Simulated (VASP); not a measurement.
# LaBRh3 (Pm-3m) in VASP: notebook, part 2 of 2

VASP 6.6.1.

## 4. Single point, PBEsol

Input file INCAR:

```
ALGO = Normal
EDIFF = 1E-6
ENCUT = 520
GGA = PS
ISIF = 2
ISMEAR = 1
LASPH = True
LCHARG = False
LREAL = False
LWAVE = False
NBANDS = 38
NELM = 60
PREC = Accurate
SIGMA = 0.15
```

Input file KPOINTS:

```
k-points
0
Gamma
  5 5 5
```

Input file POSCAR:

```
LaBRh3
1.0
    4.2420000000      0.0000000000      0.0000000000
    0.0000000000      4.2420000000      0.0000000000
    0.0000000000      0.0000000000      4.2420000000
La B Rh
1 1 3
Direct
    0.0000000000      0.0000000000      0.0000000000
    0.5000000000      0.5000000000      0.5000000000
    0.0000000000      0.5000000000      0.5000000000
    0.5000000000      0.0000000000      0.5000000000
    0.5000000000      0.5000000000      0.0000000000
```

Potentials or basis: VASP PAW PBE potentials, release 64 (La, B, Rh_pv).

On the command line:

```console
> cat potpaw_PBE.64/La/POTCAR potpaw_PBE.64/B/POTCAR potpaw_PBE.64/Rh_pv/POTCAR > POTCAR
> mpirun -np 1 vasp_std > vasp.out
```

OUTCAR:

```text
EDIFF = 1E-6
   ENCUT = 520
   GGA = PS
   ISIF = 2
   ISMEAR = 1
   LASPH = True
   LREAL = False
   NELM = 60
   PREC = Accurate

 ion  position               nearest neighbor table
   1  0.000  0.000  0.000-   3 3.00   4 3.00   5 3.00   3 3.00   4 3.00   3 3.00   5 3.00   3 3.00
                             4 3.00   5 3.00   4 3.00   5 3.00
   2  0.500  0.500  0.500-   3 2.12   4 2.12   5 2.12   5 2.12   4 2.12   3 2.12
   3  0.000  0.500  0.500-   2 2.12   2 2.12   4 3.00   5 3.00   1 3.00   5 3.00   1 3.00   4 3.00
                             1 3.00   1 3.00   4 3.00   5 3.00   5 3.00   4 3.00
   4  0.500  0.000  0.500-   2 2.12   2 2.12   3 3.00   5 3.00   1 3.00   5 3.00   1 3.00   3 3.00
                             5 3.00   5 3.00   1 3.00   3 3.00   1 3.00   3 3.00
   5  0.500  0.500  0.000-   2 2.12   2 2.12   3 3.00   4 3.00   1 3.00   3 3.00   4 3.00   1 3.00
                             4 3.00   4 3.00   1 3.00   3 3.00   3 3.00   1 3.00

  LATTYP: Found a simple cubic cell.
 ALAT       =     4.2420000000

  Lattice vectors:

 A1 = (   4.2420000000,   0.0000000000,   0.0000000000)
 A2 = (   0.0000000000,   4.2420000000,   0.0000000000)
 A3 = (   0.0000000000,   0.0000000000,   4.2420000000)

Analysis of symmetry for initial positions (statically):
=====================================================================
 Subroutine PRICEL returns:
 Original cell was already a primitive cell.

 Routine SETGRP: Setting up the symmetry group for a
 simple cubic supercell.

 Subroutine GETGRP returns: Found 48 space group operations
 (whereof 48 operations were pure point group operations)
 out of a pool of 48 trial point group operations.

The static configuration has the point symmetry O_h .

Analysis of symmetry for dynamics (positions and initial velocities):
=====================================================================
 Subroutine PRICEL returns:
 Original cell was already a primitive cell.

 Routine SETGRP: Setting up the symmetry group for a
 simple cubic supercell.

 Subroutine GETGRP returns: Found 48 space group operations
 (whereof 48 operations were pure point group operations)
 out of a pool of 48 trial point group operations.

The dynamic configuration has the point symmetry O_h .

 Subroutine INISYM returns: Found 48 space group operations
 (whereof 48 operations are pure point group operations),
 and found     1 'primitive' translations

----------------------------------------------------------------------------------------

                                     Primitive cell

  volume of cell :      76.3329

  direct lattice vectors                    reciprocal lattice vectors
     4.242000000  0.000000000  0.000000000     0.235737860  0.000000000  0.000000000
     0.000000000  4.242000000  0.000000000     0.000000000  0.235737860  0.000000000
     0.000000000  0.000000000  4.242000000     0.000000000  0.000000000  0.235737860

  length of vectors
     4.242000000  4.242000000  4.242000000     0.235737860  0.235737860  0.235737860

  position of ions in fractional coordinates (direct lattice)
     0.000000000  0.000000000  0.000000000
     0.500000000  0.500000000  0.500000000
     0.000000000  0.500000000  0.500000000
     0.500000000  0.000000000  0.500000000
     0.500000000  0.500000000  0.000000000

  ion indices of the primitive-cell ions
   primitive index   ion index
                 1           1
                 2           2
[... 37 lines left out ...]
  0.400000  0.400000  0.000000     12.000000
  0.200000  0.200000  0.200000      8.000000
  0.400000  0.200000  0.200000     24.000000
  0.400000  0.400000  0.200000     24.000000
  0.400000  0.400000  0.400000      8.000000
   k-points           NKPTS =     10   k-points in BZ     NKDIM =     10   number of bands    NBANDS=     38
   number of dos      NEDOS =    301   number of ions     NIONS =      5
   total plane-waves  NPLWV =  32768
   dimension x,y,z NGX =    32 NGY =   32 NGZ =   32
   dimension x,y,z NGXF=    64 NGYF=   64 NGZF=   64
   ions per type =               1   1   3
   NGX,Y,Z   is equivalent  to a cutoff of  12.54, 12.54, 12.54 a.u.
   NGXF,Y,Z  is equivalent  to a cutoff of  25.08, 25.08, 25.08 a.u.
 SYSTEM =  unknown system
   PREC   = accura    normal or accurate (medium, high low for compatibility)
   ISTART =      0    job   : 0-new  1-cont  2-samecut
   ICHARG =      2    charge: 1-file 2-atom 10-const
   ISPIN  =      1    spin polarized calculation?
   LNONCOLLINEAR =      F non collinear calculations
   LSORBIT =      F    spin-orbit coupling
   LASPH  =      T    aspherical Exc in radial PAW
   ENCUT  =  520.0 eV  38.22 Ry    6.18 a.u.   7.89  7.89  7.89*2*pi/ulx,y,z
   NELM   =     60;   NELMIN=  2; NELMDL= -5     # of ELM steps
   EDIFF  = 0.1E-05   stopping-criterion for ELM
   LREAL  =      F    real-space projection
   EDIFFG = 0.1E-04   stopping-criterion for IOM
   NSW    =      0    number of steps for IOM
   IBRION =     -1    ionic relax: 0-MD 1-quasi-New 2-CG
   NFREE  =      0    steps in history (QN), initial steepest desc. (CG)
   ISIF   =      2    stress and relaxation
   ISYM   =      2    0-nonsym 1-usesym 2-fastsym
   POTIM  = 0.5000    time-step for ionic-motion
   TEBEG  =    0.0;   TEEND  =   0.0 temperature during run
   PSTRESS=    0.0 pullay stress
   NELECT =      59.0000    total number of electrons
   NUPDOWN=      -1.0000    fix difference up-down
   EMIN   =  10.00;   EMAX   =-10.00  energy-range for DOS
   EFERMI =   0.00;   METHOD = LEGACY
   ISMEAR =     1;   SIGMA  =   0.15  broadening in eV -4-tet -1-fermi 0-gaus
   EFERMI_NEDOS =   21; number of points for ismear=-14 and -15
   IALGO  =     38    algorithm
   IMIX   =      4    mixing-type and parameters
     AMIX     =   0.40;   BMIX     =  1.00
     AMIX_MAG =   1.60;   BMIX_MAG =  1.00
  volume/ion in A,a.u.               =      15.27       103.02
  Fermi-wavevector in a.u.,A,eV,Ry     =   1.502409  2.839141 30.711516  2.257233
  Thomas-Fermi vector in A             =   2.613653
   LORBIT       =      0    0 simple, 1 ext, 2 COOP (PROOUT), +10 PAW based schemes
   GGA     = PS    functional components
   LHFCALC =     F    Hartree Fock is set to
   AEXX    =    0.0000 exact exchange contribution
   IVDW    =     0    specifies the selected vdW correction
   LEPSILON=     F    determine dielectric tensor
   LRPA    =     F    only Hartree local field effects (RPA)
 non-spin polarized calculation
 Methfessel and Paxton  Order N= 1 SIGMA  =   0.15
  energy-cutoff  :      520.00
  volume of cell :       76.33
 maximum number of plane-waves:      2103
 NGX is ok and might be reduce to    32
   NGX = 15   NGY = 15   NGZ = 15

 number of electron      58.9999956 magnetization

 Free energy of the ion-electron system (eV)
  ---------------------------------------------------
  ext. energy  EPLUGINS =         0.00000000
  ---------------------------------------------------
  free energy    TOTEN  =       -40.17240371 eV

  energy without entropy =      -40.17015272  energy(sigma->0) =      -40.17165338

 E-fermi :  10.2651     XC(G=0): -12.7785

 val. band max:       10.1982770421   @ k =   0.4000   0.2000   0.2000
 cond. band min:      10.3275166705   @ k =   0.4000   0.4000   0.2000
 fundamental gap:      0.1292396285
 Fermi energy:        10.2650814617

 k-point     1 :       0.0000    0.0000    0.0000
  band No.  band energies     occupation
      1     -35.9100      2.00000
      2     -35.9100      2.00000
      3     -35.9100      2.00000
      4     -35.4674      2.00000
      5     -35.4674      2.00000
      6     -35.4674      2.00000
[... 399 lines left out ...]
     37      14.0554      0.00000
     38      14.0674      0.00000

------------------------ aborting loop because EDIFF is reached ----------------------------------------

  FORCE on cell =-STRESS in cart. coord.  units (eV):
  Direction    XX          YY          ZZ          XY          YZ          ZX
  --------------------------------------------------------------------------------------
  -------------------------------------------------------------------------------------
  Total       -1.2077297     -1.2077297     -1.2077297     -0.0000000      0.0000000     -0.0000000
  in kB      -25.3494375    -25.3494375    -25.3494375     -0.0000000      0.0000000     -0.0000000
  external PRESSURE =     -25.3494375 kB  Pullay stress =       0.0000000 kB

 VOLUME and BASIS-vectors are now :
 -----------------------------------------------------------------------------
  energy-cutoff  :      520.00
  volume of cell :       76.33
      direct lattice vectors                 reciprocal lattice vectors
     4.242000000  0.000000000  0.000000000     0.235737860  0.000000000  0.000000000
     0.000000000  4.242000000  0.000000000     0.000000000  0.235737860  0.000000000
     0.000000000  0.000000000  4.242000000     0.000000000  0.000000000  0.235737860

 POSITION                                       TOTAL-FORCE (eV/Angst)
 -----------------------------------------------------------------------------------
      0.00000      0.00000      0.00000         0.000000      0.000000      0.000000
      2.12100      2.12100      2.12100         0.000000      0.000000      0.000000
      0.00000      2.12100      2.12100         0.000000      0.000000      0.000000
      2.12100      0.00000      2.12100         0.000000      0.000000      0.000000
      2.12100      2.12100      0.00000         0.000000      0.000000      0.000000
 -----------------------------------------------------------------------------------
    total drift:                                0.000000     -0.000000     -0.000000

  FREE ENERGIE OF THE ION-ELECTRON SYSTEM (eV)
  ---------------------------------------------------
  free  energy   TOTEN  =       -40.1724037116 eV

  energy  without entropy=      -40.1701527154  energy(sigma->0) =      -40.17165338
```

Wall time 65 s (1 thread of AMD EPYC 7R13, shared host); peak memory 0.17 GiB.

What came out:

```
Free energy            : -40.1724 eV
Pressure               : -2.5 GPa
Band gap on the k mesh : zero (an odd number of electrons rules out a gap without spin polarisation)
```

Levels at points of the mesh, in eV from the Fermi level:
```csv
k point,band 27,band 28,band 29,band 30,band 31,band 32
"(0.00, 0.00, 0.00)",-0.57,-0.57,0.22,0.25,0.25,0.25
```

Caveat: the PAW data sets were made with another functional, which shifts forces and pressure a little; spin-orbit coupling is left out, which moves the levels of the heavy elements.
